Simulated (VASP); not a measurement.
# YSi2Ir2 (Cm) in VASP: relaxation of the atoms with PBEsol+D4

Aim: the relaxation of the atoms of YSi2Ir2 with PBEsol+D4.

Program: VASP 6.6.1. These are calculated values, not measurements. Logs are shortened: lines on timing, memory, paths and dates and some standing lists are left out, and cuts for length are marked.

## 1. The cell of the first run

Symmetry: Cm, No. 8, monoclinic system. The conventional cell has a = 5.728 Å, b = 5.728 Å, c = 5.721 Å, α = 90.00°, β = 120.04°, γ = 90.00°. Within 4.1 Å of Y (site symmetry m) lie 10 Si at 3.04 to 3.77 Å and 8 Ir at 3.13 to 3.27 Å and 4 Y at 4.05 Å. Si (site symmetry m) has 4 Ir at 2.37 Å and 1 Si at 2.48 Å and 4 Y at 3.08 to 3.20 Å within 3.3 Å. Within 3.2 Å of Si (site symmetry m) lie 4 Ir at 2.37 Å and 1 Si at 2.48 Å and 4 Y at 3.04 to 3.17 Å. Within 3.3 Å of Ir (site symmetry 1) lie 4 Si at 2.37 Å and 4 Ir at 2.86 Å and 4 Y at 3.13 to 3.27 Å.

## 2. Relaxation of the atoms, PBEsol+D4

INCAR reads:

```
ALGO = Normal
EDIFF = 1E-7
EDIFFG = -0.03
ENCUT = 520
GGA = PS
IBRION = 2
ISIF = 2
ISMEAR = 1
IVDW = 13
KPAR = 2
LASPH = True
LCHARG = False
LREAL = False
LWAVE = False
NELM = 80
NSW = 80
PREC = Accurate
SIGMA = 0.05
```

KPOINTS reads:

```
k-points
0
Gamma
  7 7 7
```

POSCAR reads:

```
YSi2Ir2
1.0
   -2.0250000000      2.0250000000      4.9525000000
    2.0250000000     -2.0250000000      4.9525000000
    2.0250000000      2.0250000000     -4.9525000000
Y Si Ir
1 2 2
Direct
   -0.0073000000      0.0173900000      0.0000000000
    0.3750000000      0.3750000000      0.0000000000
    0.6250000000      0.6250000000      0.0000000000
    0.7500000000      0.2500000000      0.5000000000
    0.2500000000      0.7500000000      0.5000000000
```

Potentials or basis: VASP PAW PBE potentials, release 64 (Y_sv, Si, Ir).

Started as:

```console
$ cat potpaw_PBE.64/Y_sv/POTCAR potpaw_PBE.64/Si/POTCAR potpaw_PBE.64/Ir/POTCAR > POTCAR
$ mpirun -np 2 vasp_std > vasp.out
```

OUTCAR:

```text
EDIFF = 1E-7
   EDIFFG = -0.03
   ENCUT = 520
   GGA = PS
   IBRION = 2
   ISIF = 2
   ISMEAR = 1
   IVDW = 13
   LASPH = True
   LREAL = False
   NELM = 80
   NSW = 80
   PREC = Accurate

 ion  position               nearest neighbor table
   1  0.993  0.017  0.000-   3 3.04   2 3.08   3 3.10   3 3.10   4 3.13   5 3.13   2 3.14   2 3.14
                             3 3.17   4 3.19   5 3.19   2 3.20   5 3.21   4 3.21   4 3.27   5 3.27
   2  0.375  0.375  0.000-   4 2.37   5 2.37   5 2.37   4 2.37   3 2.48   1 3.08   1 3.14   1 3.14
                             1 3.20   1 3.67
   3  0.625  0.625  0.000-   5 2.37   4 2.37   4 2.37   5 2.37   2 2.48   1 3.04   1 3.10   1 3.10
                             1 3.17
   4  0.750  0.250  0.500-   2 2.37   3 2.37   2 2.37   3 2.37   5 2.86   5 2.86   5 2.86   5 2.86
                             1 3.13   1 3.19   1 3.21   1 3.27
   5  0.250  0.750  0.500-   2 2.37   3 2.37   2 2.37   3 2.37   4 2.86   4 2.86   4 2.86   4 2.86
                             1 3.13   1 3.19   1 3.21   1 3.27

  LATTYP: Found a body centered tetragonal cell.
 ALAT       =     4.0500000000
 C/A-ratio  =     2.4456790123

  Lattice vectors:

 A1 = (  -2.0250000000,   2.0250000000,   4.9525000000)
 A2 = (   2.0250000000,  -2.0250000000,   4.9525000000)
 A3 = (   2.0250000000,   2.0250000000,  -4.9525000000)

Analysis of symmetry for initial positions (statically):
=====================================================================
 Subroutine PRICEL returns:
 Original cell was already a primitive cell.

 Routine SETGRP: Setting up the symmetry group for a
 body centered tetragonal supercell.

 Subroutine GETGRP returns: Found  2 space group operations
 (whereof  2 operations were pure point group operations)
 out of a pool of 16 trial point group operations.

The static configuration has the point symmetry C_1h.

Analysis of symmetry for dynamics (positions and initial velocities):
=====================================================================
 Subroutine PRICEL returns:
 Original cell was already a primitive cell.

 Routine SETGRP: Setting up the symmetry group for a
 body centered tetragonal supercell.

 Subroutine GETGRP returns: Found  2 space group operations
 (whereof  2 operations were pure point group operations)
 out of a pool of 16 trial point group operations.

The dynamic configuration has the point symmetry C_1h.

 Subroutine INISYM returns: Found  2 space group operations
 (whereof  2 operations are pure point group operations),
 and found     1 'primitive' translations

----------------------------------------------------------------------------------------

                                     Primitive cell

  volume of cell :      81.2334

  direct lattice vectors                    reciprocal lattice vectors
    -2.025000000  2.025000000  4.952500000     0.000000000  0.246913580  0.100959112
     2.025000000 -2.025000000  4.952500000     0.246913580  0.000000000  0.100959112
     2.025000000  2.025000000 -4.952500000     0.246913580  0.246913580  0.000000000

  length of vectors
     5.720883345  5.720883345  5.720883345     0.266756553  0.266756553  0.349188534

  position of ions in fractional coordinates (direct lattice)
     0.992700000  0.017390000  0.000000000
     0.375000000  0.375000000  0.000000000
     0.625000000  0.625000000  0.000000000
     0.750000000  0.250000000  0.500000000
     0.250000000  0.750000000  0.500000000

  ion indices of the primitive-cell ions
   primitive index   ion index
                 1           1
                 2           2
                 3           3
                 4           4
                 5           5

----------------------------------------------------------------------------------------

 KPOINTS: k-points

Automatic generation of k-mesh.
 Grid dimensions read from file:
 generate k-points for:    7    7    7

 Generating k-lattice:

  Cartesian coordinates                     Fractional coordinates (reciprocal lattice)
     0.000000000  0.035273369  0.014422730     0.142857143  0.000000000  0.000000000
     0.035273369  0.000000000  0.014422730     0.000000000  0.142857143  0.000000000
     0.035273369  0.035273369  0.000000000     0.000000000  0.000000000  0.142857143

  Length of vectors
     0.038108079  0.038108079  0.049884076

  Shift w.r.t. Gamma in fractional coordinates (k-lattice)
     0.000000000  0.000000000  0.000000000

 Subroutine IBZKPT returns following result:
 ===========================================

 Found    100 irreducible k-points:

 Following reciprocal coordinates:
            Coordinates               Weight
  0.000000  0.000000  0.000000      1.000000
  0.142857  0.000000 -0.000000      4.000000
  0.000000  0.142857 -0.000000      4.000000
  0.285714  0.000000 -0.000000      4.000000
  0.000000  0.285714 -0.000000      4.000000
  0.428571  0.000000 -0.000000      4.000000
[... 16 lines left out ...]
 -0.285714  0.142857  0.000000      4.000000
 -0.000000 -0.142857 -0.142857      4.000000
 [... further k-points ...]
   k-points           NKPTS =    100   k-points in BZ     NKDIM =    100   number of bands    NBANDS=     22
   number of dos      NEDOS =    301   number of ions     NIONS =      5
   total plane-waves  NPLWV = 110592
   dimension x,y,z NGX =    48 NGY =   48 NGZ =   48
   dimension x,y,z NGXF=    96 NGYF=   96 NGZF=   96
   ions per type =               1   2   2
   NGX,Y,Z   is equivalent  to a cutoff of  13.95, 13.95, 13.95 a.u.
   NGXF,Y,Z  is equivalent  to a cutoff of  27.90, 27.90, 27.90 a.u.
 SYSTEM =  unknown system
   PREC   = accura    normal or accurate (medium, high low for compatibility)
   ISTART =      0    job   : 0-new  1-cont  2-samecut
   ICHARG =      2    charge: 1-file 2-atom 10-const
   ISPIN  =      1    spin polarized calculation?
   LNONCOLLINEAR =      F non collinear calculations
   LSORBIT =      F    spin-orbit coupling
   LASPH  =      T    aspherical Exc in radial PAW
   ENCUT  =  520.0 eV  38.22 Ry    6.18 a.u.  10.64 10.64 10.64*2*pi/ulx,y,z
   NELM   =     80;   NELMIN=  2; NELMDL= -5     # of ELM steps
   EDIFF  = 0.1E-06   stopping-criterion for ELM
   LREAL  =      F    real-space projection
   EDIFFG = -.3E-01   stopping-criterion for IOM
   NSW    =     80    number of steps for IOM
   IBRION =      2    ionic relax: 0-MD 1-quasi-New 2-CG
   NFREE  =      1    steps in history (QN), initial steepest desc. (CG)
   ISIF   =      2    stress and relaxation
   ISYM   =      2    0-nonsym 1-usesym 2-fastsym
   POTIM  = 0.5000    time-step for ionic-motion
   TEBEG  =    0.0;   TEEND  =   0.0 temperature during run
   PSTRESS=    0.0 pullay stress
   NELECT =      37.0000    total number of electrons
   NUPDOWN=      -1.0000    fix difference up-down
   EMIN   =  10.00;   EMAX   =-10.00  energy-range for DOS
   EFERMI =   0.00;   METHOD = LEGACY
   ISMEAR =     1;   SIGMA  =   0.05  broadening in eV -4-tet -1-fermi 0-gaus
   EFERMI_NEDOS =   21; number of points for ismear=-14 and -15
   IALGO  =     38    algorithm
   IMIX   =      4    mixing-type and parameters
     AMIX     =   0.40;   BMIX     =  1.00
     AMIX_MAG =   1.60;   BMIX_MAG =  1.00
  volume/ion in A,a.u.               =      16.25       109.64
  Fermi-wavevector in a.u.,A,eV,Ry     =   1.259594  2.380287 21.586689  1.586577
  Thomas-Fermi vector in A             =   2.393146
   LORBIT       =      0    0 simple, 1 ext, 2 COOP (PROOUT), +10 PAW based schemes
   GGA     = PS    functional components
   LHFCALC =     F    Hartree Fock is set to
   AEXX    =    0.0000 exact exchange contribution
   IVDW    =    13    specifies the selected vdW correction
   LEPSILON=     F    determine dielectric tensor
   LRPA    =     F    only Hartree local field effects (RPA)
 conjugate gradient relaxation of ions
 non-spin polarized calculation
 Methfessel and Paxton  Order N= 1 SIGMA  =   0.05
  energy-cutoff  :      520.00
  volume of cell :       81.23
 maximum number of plane-waves:      2211
 NGX is ok and might be reduce to    48
   NGX = 21   NGY = 21   NGZ = 21

--------------------------------------- Ionic step        1  -------------------------------------------

 number of electron      36.9999999 magnetization

 Free energy of the ion-electron system (eV)
  ---------------------------------------------------
  ext. energy  EPLUGINS =         0.00000000
  ---------------------------------------------------
  free energy    TOTEN  =       -43.55533411 eV

  energy without entropy =      -43.55427540  energy(sigma->0) =      -43.55498121

------------------------ aborting loop because EDIFF is reached ----------------------------------------

  DFT-D4 for vdW energy calculation

  Edisp (eV):   -1.67211

  FORCE on cell =-STRESS in cart. coord.  units (eV):
  Direction    XX          YY          ZZ          XY          YZ          ZX
  --------------------------------------------------------------------------------------
  -------------------------------------------------------------------------------------
  Total      -1.05402    -1.05402    -1.13950    -0.03637    -0.04753     0.04753
  in kB     -20.78860   -20.78860   -22.47442    -0.71735    -0.93742     0.93742
  external pressure =      -21.35 kB  Pullay stress =        0.00 kB
[... 282 lines left out ...]
  energy  without entropy=      -45.2748590269  energy(sigma->0) =      -45.27611198

--------------------------------------- Ionic step        8  -------------------------------------------

 number of electron      37.0000000 magnetization

 Free energy of the ion-electron system (eV)
  ---------------------------------------------------
  ext. energy  EPLUGINS =         0.00000000
  ---------------------------------------------------
  free energy    TOTEN  =       -43.60412658 eV

  energy without entropy =      -43.60225213  energy(sigma->0) =      -43.60350176

 E-fermi :   8.3084     XC(G=0): -12.0479

 val. band max:        8.3010437944   @ k =  -0.0000  -0.4286  -0.1429
 cond. band min:       8.3185401451   @ k =   0.4286   0.0000  -0.2857
 fundamental gap:      0.0174963507
 Fermi energy:         8.3084323769

 k-point     1 :       0.0000    0.0000    0.0000
  band No.  band energies     occupation
      1     -34.0567      2.00000
      2     -14.1110      2.00000
      3     -14.0982      2.00000
      4     -14.0982      2.00000
      5      -3.5718      2.00000
      6      -0.3032      2.00000
[... 574 lines left out ...]
      6      -0.0703      2.00000
[... 14 lines left out ...]
     21       9.6967      0.00000
     22      11.2071      0.00000

 [... further k-points ...]

------------------------ aborting loop because EDIFF is reached ----------------------------------------

  DFT-D4 for vdW energy calculation

  Edisp (eV):   -1.67273

  FORCE on cell =-STRESS in cart. coord.  units (eV):
  Direction    XX          YY          ZZ          XY          YZ          ZX
  --------------------------------------------------------------------------------------
  -------------------------------------------------------------------------------------
  Total      -1.97815    -1.97815    -1.88444    -0.00010     0.00630    -0.00630
  in kB     -39.01535   -39.01535   -37.16714    -0.00206     0.12428    -0.12428
  external pressure =      -38.40 kB  Pullay stress =        0.00 kB
[... 20 lines left out ...]
  FREE ENERGIE OF THE ION-ELECTRON SYSTEM (eV)
  ---------------------------------------------------
  free  energy   TOTEN  =       -45.2768602916 eV

  energy  without entropy=      -45.2749858444  energy(sigma->0) =      -45.27623548

 reached required accuracy - stopping structural energy minimisation
```

Wall time 12 min (2 MPI ranks of Intel Xeon Platinum 8259CL at 2.50GHz (Skylake/Cascade Lake), shared host); peak memory 0.52 GiB.

What came out:

```yaml
Free_energy: -45.2769 eV
Energy_gained_by_relaxing: 9.9 meV/atom
Ionic_steps: 8
Pressure_after_relaxing: -3.8 GPa
Largest_force_after_relaxing: 0.018 eV/Å
Band_gap_on_the_k_mesh: zero (an odd number of electrons rules out a gap without spin polarisation)
Dispersion_energy_per_atom: -0.335 eV
```

Forces on the atoms (eV/Å):
```
Y   -0.007  0.007  0.008
Si   0.006 -0.006 -0.006
Si   0.012 -0.012 -0.002
Ir  -0.013 -0.002  0.000
Ir   0.002  0.013  0.000
```

The path:
```
step  energy change (eV)  largest force (eV/Å)  pressure (GPa)
   1              0.0000                0.8993           -2.14
   2             -0.0399                0.3177           -3.92
   3             -0.0399                0.3164           -3.93
   4             -0.0458                0.1882           -3.90
   5             -0.0489                0.0619           -3.82
   6             -0.0493                0.0394           -3.83
   7             -0.0493                0.0388           -3.83
   8             -0.0494                0.0177           -3.84
```

Final structure:
```
CELL_PARAMETERS angstrom
-2.02500 2.02500 4.95250
2.02500 -2.02500 4.95250
2.02500 2.02500 -4.95250
ATOMIC_POSITIONS crystal
Y 0.99820 0.00362 0.00000
Si 0.37725 0.38196 0.00000
Si 0.62017 0.62480 0.00000
Ir 0.74860 0.25357 0.50013
Ir 0.24848 0.75344 0.49987
```

Caveat: the PAW data sets were made with another functional, which shifts forces and pressure a little; spin-orbit coupling is left out, which moves the levels of the heavy elements.
